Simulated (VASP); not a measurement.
# ZrPbO3 (P4/mmm) in VASP: further runs

ZrPbO3 is run at these levels: r2SCAN; tasks: single point.

Program: VASP 6.6.1. These are calculated values, not measurements. Logs are shortened: lines on timing, memory, paths and dates and some standing lists are left out, and cuts for length are marked.

## Step 1: The cell of the first run

It takes space group P4/mmm (No. 123, tetragonal). The conventional cell has a = 4.377 Å, b = 4.377 Å, c = 4.209 Å, α = 90.00°, β = 90.00°, γ = 90.00°. Zr (site symmetry 4/mmm) has 6 O at 2.10 to 2.19 Å within 2.8 Å. Pb (site symmetry 4/mmm) has 12 O at 3.04 to 3.10 Å and 8 Zr at 3.74 Å within 4.0 Å. O (site symmetry mmm) has 2 Zr at 2.19 Å within 2.9 Å. O (site symmetry 4/mmm) has 2 Zr at 2.10 Å within 2.8 Å.

## Step 2: Single point, r2SCAN (strain +0.040 along x and y, +0.000 along z)

POSCAR reads:

```
ZrPbO3
1.0
    4.3772903200      0.0000000000      0.0000000000
    0.0000000000      4.3772903200      0.0000000000
    0.0000000000      0.0000000000      4.2089330000
Zr Pb O
1 1 3
Direct
    0.0000000000      0.0000000000      0.0000000000
    0.5000000000      0.5000000000      0.5000000000
    0.5000000000      0.0000000000      0.0000000000
    0.0000000000      0.0000000000      0.5000000000
    0.0000000000      0.5000000000      0.0000000000
```

INCAR.step1 reads:

```
SYSTEM = ZrPbO3
PREC = Accurate
ENCUT = 520
ISMEAR = 0
SIGMA = 0.05
LREAL = .FALSE.
LASPH = .TRUE.
NELM = 60
NBANDS = 30
GGA = PE
ALGO = Normal
EDIFF = 1E-4
LWAVE = .TRUE.
LCHARG = .FALSE.
```

INCAR.step2 reads:

```
SYSTEM = ZrPbO3
PREC = Accurate
ENCUT = 520
EDIFF = 1E-6
ISMEAR = 0
SIGMA = 0.05
LREAL = .FALSE.
LASPH = .TRUE.
NELM = 60
ALGO = Normal
ISIF = 2
LWAVE = .FALSE.
LCHARG = .FALSE.
METAGGA = R2SCAN
LMIXTAU = .TRUE.
NBANDS = 30
ISTART = 1
```

KPOINTS reads:

```
regular mesh
0
G
  6 6 6
  0 0 0
```

Potentials or basis: VASP PAW PBE potentials, release 64 (Zr_sv, Pb_d, O).

Launch:

```
cat potpaw_PBE.64/Zr_sv/POTCAR potpaw_PBE.64/Pb_d/POTCAR potpaw_PBE.64/O/POTCAR > POTCAR
cp INCAR.step1 INCAR
mpirun -np 1 vasp_std > vasp.out
cp INCAR.step2 INCAR
mpirun -np 1 vasp_std > vasp.out
```

OUTCAR:

```text
SYSTEM = ZrPbO3
   PREC = Accurate
   ENCUT = 520
   EDIFF = 1E-6
   ISMEAR = 0
   LREAL = .FALSE.
   LASPH = .TRUE.
   NELM = 60
   ISIF = 2
   METAGGA = R2SCAN
   ISTART = 1

 ion  position               nearest neighbor table
   1  0.000  0.000  0.000-   4 2.10   4 2.10   5 2.19   3 2.19   5 2.19   3 2.19   2 3.74   2 3.74
                             2 3.74   2 3.74   2 3.74   2 3.74   2 3.74   2 3.74
   2  0.500  0.500  0.500-   3 3.04   5 3.04   3 3.04   5 3.04   3 3.04   3 3.04   5 3.04   5 3.04
                             1 3.74   1 3.74   1 3.74   1 3.74   1 3.74   1 3.74   1 3.74   1 3.74
   3  0.500  0.000  0.000-   1 2.19   1 2.19   2 3.04   2 3.04   2 3.04   2 3.04
   4  0.000  0.000  0.500-   1 2.10   1 2.10
   5  0.000  0.500  0.000-   1 2.19   1 2.19   2 3.04   2 3.04   2 3.04   2 3.04

  LATTYP: Found a simple tetragonal cell.
 ALAT       =     4.3772903200
 C/A-ratio  =     0.9615384615

  Lattice vectors:

 A1 = (   4.3772903200,   0.0000000000,   0.0000000000)
 A2 = (   0.0000000000,   4.3772903200,   0.0000000000)
 A3 = (   0.0000000000,   0.0000000000,   4.2089330000)

Analysis of symmetry for initial positions (statically):
=====================================================================
 Subroutine PRICEL returns:
 Original cell was already a primitive cell.

 Routine SETGRP: Setting up the symmetry group for a
 simple tetragonal supercell.

 Subroutine GETGRP returns: Found 16 space group operations
 (whereof 16 operations were pure point group operations)
 out of a pool of 16 trial point group operations.

The static configuration has the point symmetry D_4h.

Analysis of symmetry for dynamics (positions and initial velocities):
=====================================================================
 Subroutine PRICEL returns:
 Original cell was already a primitive cell.

 Routine SETGRP: Setting up the symmetry group for a
 simple tetragonal supercell.

 Subroutine GETGRP returns: Found 16 space group operations
 (whereof 16 operations were pure point group operations)
 out of a pool of 16 trial point group operations.

The dynamic configuration has the point symmetry D_4h.

 Subroutine INISYM returns: Found 16 space group operations
 (whereof 16 operations are pure point group operations),
 and found     1 'primitive' translations

----------------------------------------------------------------------------------------

                                     Primitive cell

  volume of cell :      80.6460

  direct lattice vectors                    reciprocal lattice vectors
     4.377290320  0.000000000  0.000000000     0.228451834  0.000000000  0.000000000
     0.000000000  4.377290320  0.000000000     0.000000000  0.228451834  0.000000000
     0.000000000  0.000000000  4.208933000     0.000000000  0.000000000  0.237589907

  length of vectors
     4.377290320  4.377290320  4.208933000     0.228451834  0.228451834  0.237589907

  position of ions in fractional coordinates (direct lattice)
     0.000000000  0.000000000  0.000000000
     0.500000000  0.500000000  0.500000000
     0.500000000  0.000000000  0.000000000
     0.000000000  0.000000000  0.500000000
     0.000000000  0.500000000  0.000000000

  ion indices of the primitive-cell ions
   primitive index   ion index
                 1           1
                 2           2
                 3           3
                 4           4
                 5           5

----------------------------------------------------------------------------------------

 KPOINTS: regular mesh

Automatic generation of k-mesh.
 Grid dimensions read from file:
 generate k-points for:    6    6    6

 Generating k-lattice:

  Cartesian coordinates                     Fractional coordinates (reciprocal lattice)
     0.038075306  0.000000000  0.000000000     0.166666667  0.000000000  0.000000000
     0.000000000  0.038075306  0.000000000     0.000000000  0.166666667  0.000000000
     0.000000000  0.000000000  0.039598318     0.000000000  0.000000000  0.166666667

  Length of vectors
     0.038075306  0.038075306  0.039598318

  Shift w.r.t. Gamma in fractional coordinates (k-lattice)
     0.000000000  0.000000000  0.000000000

 Subroutine IBZKPT returns following result:
 ===========================================

 Found     40 irreducible k-points:

 Following reciprocal coordinates:
            Coordinates               Weight
  0.000000  0.000000  0.000000      1.000000
  0.166667  0.000000  0.000000      4.000000
  0.333333  0.000000  0.000000      4.000000
  0.500000  0.000000  0.000000      2.000000
  0.166667  0.166667  0.000000      4.000000
  0.333333  0.166667  0.000000      8.000000
[... 16 lines left out ...]
  0.333333  0.000000  0.333333      8.000000
  0.500000  0.000000  0.333333      4.000000
 [... further k-points ...]
   k-points           NKPTS =     40   k-points in BZ     NKDIM =     40   number of bands    NBANDS=     30
   number of dos      NEDOS =    301   number of ions     NIONS =      5
   total plane-waves  NPLWV =  41472
   dimension x,y,z NGX =    36 NGY =   36 NGZ =   32
   dimension x,y,z NGXF=    72 NGYF=   72 NGZF=   64
   ions per type =               1   1   3
   NGX,Y,Z   is equivalent  to a cutoff of  13.67, 13.67, 12.64 a.u.
   NGXF,Y,Z  is equivalent  to a cutoff of  27.35, 27.35, 25.28 a.u.
 SYSTEM =  ZrPbO3
   PREC   = accura    normal or accurate (medium, high low for compatibility)
   ISTART =      1    job   : 0-new  1-cont  2-samecut
   ICHARG =      0    charge: 1-file 2-atom 10-const
   ISPIN  =      1    spin polarized calculation?
   LNONCOLLINEAR =      F non collinear calculations
   LSORBIT =      F    spin-orbit coupling
   LASPH  =      T    aspherical Exc in radial PAW
   ENCUT  =  520.0 eV  38.22 Ry    6.18 a.u.   8.14  8.14  7.83*2*pi/ulx,y,z
   NELM   =     60;   NELMIN=  2; NELMDL=  0     # of ELM steps
   EDIFF  = 0.1E-05   stopping-criterion for ELM
   LREAL  =      F    real-space projection
   EDIFFG = 0.1E-04   stopping-criterion for IOM
   NSW    =      0    number of steps for IOM
   IBRION =     -1    ionic relax: 0-MD 1-quasi-New 2-CG
   NFREE  =      0    steps in history (QN), initial steepest desc. (CG)
   ISIF   =      2    stress and relaxation
   ISYM   =      2    0-nonsym 1-usesym 2-fastsym
   POTIM  = 0.5000    time-step for ionic-motion
   TEBEG  =    0.0;   TEEND  =   0.0 temperature during run
   PSTRESS=    0.0 pullay stress
   NELECT =      44.0000    total number of electrons
   NUPDOWN=      -1.0000    fix difference up-down
   EMIN   =  10.00;   EMAX   =-10.00  energy-range for DOS
   EFERMI =   0.00;   METHOD = LEGACY
   ISMEAR =     0;   SIGMA  =   0.05  broadening in eV -4-tet -1-fermi 0-gaus
   EFERMI_NEDOS =   21; number of points for ismear=-14 and -15
   IALGO  =     38    algorithm
   IMIX   =      4    mixing-type and parameters
     AMIX     =   0.40;   BMIX     =  1.00
     AMIX_MAG =   1.60;   BMIX_MAG =  1.00
  volume/ion in A,a.u.               =      16.13       108.85
  Fermi-wavevector in a.u.,A,eV,Ry     =   1.337719  2.527922 24.347510  1.789491
  Thomas-Fermi vector in A             =   2.466245
   LORBIT       =      0    0 simple, 1 ext, 2 COOP (PROOUT), +10 PAW based schemes
   METAGGA = R2SCAN    functional components
   LHFCALC =     F    Hartree Fock is set to
   AEXX    =    0.0000 exact exchange contribution
   IVDW    =     0    specifies the selected vdW correction
   LEPSILON=     F    determine dielectric tensor
   LRPA    =     F    only Hartree local field effects (RPA)
 non-spin polarized calculation
 Gauss-broadening in eV      SIGMA  =   0.05
  energy-cutoff  :      520.00
  volume of cell :       80.65
 maximum number of plane-waves:      2208
 NGX is ok and might be reduce to    36
   NGX = 17   NGY = 17   NGZ = 15

 number of electron      43.9999989 magnetization

 Free energy of the ion-electron system (eV)
  ---------------------------------------------------
  ext. energy  EPLUGINS =         0.00000000
  ---------------------------------------------------
  free energy    TOTEN  =      -109.89007216 eV

  energy without entropy =     -109.89007216  energy(sigma->0) =     -109.89007216

 E-fermi :   4.4738     XC(G=0): -10.9585

 val. band max:        4.1421023376   @ k =   0.5000   0.0000   0.5000
 cond. band min:       6.4464004625   @ k =   0.0000   0.0000   0.5000
 fundamental gap:      2.3042981250
 Fermi energy:         4.4737700316

 k-point     1 :       0.0000    0.0000    0.0000
  band No.  band energies     occupation
      1     -45.0631      2.00000
      2     -22.3964      2.00000
      3     -22.3708      2.00000
      4     -22.3708      2.00000
      5     -13.3233      2.00000
      6     -12.9871      2.00000
[... 22 lines left out ...]
     29      10.7460      0.00000
     30      11.2034      0.00000

 k-point     2 :       0.1667    0.0000    0.0000
  band No.  band energies     occupation
      1     -45.0626      2.00000
      2     -22.4101      2.00000
      3     -22.3956      2.00000
      4     -22.3701      2.00000
      5     -13.2734      2.00000
      6     -12.9385      2.00000
[... 22 lines left out ...]
     29      11.0495      0.00000
     30      11.7202      0.00000

 k-point     3 :       0.3333    0.0000    0.0000
  band No.  band energies     occupation
      1     -45.0618      2.00000
      2     -22.4865      2.00000
      3     -22.3941      2.00000
      4     -22.3685      2.00000
      5     -13.2036      2.00000
      6     -12.8575      2.00000
[... 22 lines left out ...]
     29      11.1262      0.00000
     30      12.8877      0.00000

 k-point     4 :       0.5000    0.0000    0.0000
  band No.  band energies     occupation
      1     -45.0613      2.00000
      2     -22.5238      2.00000
      3     -22.3934      2.00000
      4     -22.3678      2.00000
      5     -13.1754      2.00000
      6     -12.8048      2.00000
[... 616 lines left out ...]
     29      11.2738      0.00000
     30      13.4285      0.00000

 k-point    23 :       0.3333    0.0000    0.3333
  band No.  band energies     occupation
      1     -45.0593      2.00000
      2     -22.5786      2.00000
      3     -22.4816      2.00000
      4     -22.3644      2.00000
      5     -13.0275      2.00000
      6     -12.5788      2.00000
[... 22 lines left out ...]
     29      11.6402      0.00000
     30      14.4701      0.00000

 k-point    24 :       0.5000    0.0000    0.3333
  band No.  band energies     occupation
      1     -45.0589      2.00000
      2     -22.5775      2.00000
      3     -22.5186      2.00000
      4     -22.3636      2.00000
      5     -13.0500      2.00000
      6     -12.5528      2.00000
[... 22 lines left out ...]
     29      11.6619      0.00000
     30      15.0401      0.00000

 [... further k-points ...]
[... 5 lines left out ...]
  --------------------------------------------------------------------------------------
  -------------------------------------------------------------------------------------
  Total       -8.3697538     -8.3697538     -5.4981340      0.0000000      0.0000000      0.0000000
  in kB     -166.2802038   -166.2802038   -109.2303160      0.0000000      0.0000000      0.0000000
  external PRESSURE =    -147.2635745 kB  Pullay stress =       0.0000000 kB

 VOLUME and BASIS-vectors are now :
 -----------------------------------------------------------------------------
  energy-cutoff  :      520.00
  volume of cell :       80.65
      direct lattice vectors                 reciprocal lattice vectors
     4.377290320  0.000000000  0.000000000     0.228451834  0.000000000  0.000000000
     0.000000000  4.377290320  0.000000000     0.000000000  0.228451834  0.000000000
     0.000000000  0.000000000  4.208933000     0.000000000  0.000000000  0.237589907

 POSITION                                       TOTAL-FORCE (eV/Angst)
 -----------------------------------------------------------------------------------
      0.00000      0.00000      0.00000         0.000000      0.000000      0.000000
      2.18865      2.18865      2.10447         0.000000      0.000000      0.000000
      2.18865      0.00000      0.00000         0.000000      0.000000      0.000000
      0.00000      0.00000      2.10447         0.000000      0.000000      0.000000
      0.00000      2.18865      0.00000         0.000000      0.000000      0.000000
 -----------------------------------------------------------------------------------
    total drift:                                0.000000      0.000000     -0.000000

  FREE ENERGIE OF THE ION-ELECTRON SYSTEM (eV)
  ---------------------------------------------------
  free  energy   TOTEN  =      -109.8900721613 eV

  energy  without entropy=     -109.8900721613  energy(sigma->0) =     -109.89007216
```

Wall time 3.9 min (1 thread of Intel Xeon 6975P-C, shared host); peak memory 0.27 GiB.

Results:

```yaml
Free_energy: -109.8901 eV
Pressure: -14.7 GPa
Band_gap_on_the_k_mesh: 2.30 eV, indirect (least direct gap 2.53 eV)
```

Stress tensor (GPa, compression positive):
```
-16.63   0.00   0.00
  0.00 -16.63   0.00
  0.00   0.00 -10.92
```

Levels at points of the mesh, in eV from the valence-band top:
| k point | band 19 | band 20 | band 21 | band 22 | band 23 | band 24 | band 25 | band 26 |
| --- | --- | --- | --- | --- | --- | --- | --- | --- |
| (0.00, 0.00, 0.00) | -0.82 | -0.62 | -0.62 | -0.57 | 3.75 | 3.84 | 3.84 | 5.97 |
| (0.50, 0.00, 0.00) | -1.13 | -0.62 | -0.54 | -0.35 | 2.52 | 3.88 | 4.82 | 4.97 |
| (0.50, 0.50, 0.00) | -1.65 | -1.53 | -1.01 | -0.07 | 4.15 | 4.15 | 4.52 | 5.49 |
| (0.00, 0.00, 0.50) | -1.08 | -0.61 | -0.61 | -0.23 | 2.30 | 3.82 | 4.90 | 4.90 |
| (0.50, 0.00, 0.50) | -1.91 | -1.74 | -1.13 | 0.00 | 4.22 | 4.23 | 4.44 | 5.46 |
| (0.50, 0.50, 0.50) | -3.43 | -0.09 | -0.04 | -0.04 | 5.33 | 5.40 | 5.40 | 6.51 |

Caveat: the cell differs from its parent crystal (strain +0.040 along x and y, +0.000 along z); the PAW data sets were made with another functional, which shifts forces and pressure a little; spin-orbit coupling is left out, which moves the levels of the heavy elements.

[end of part 1 of 2]
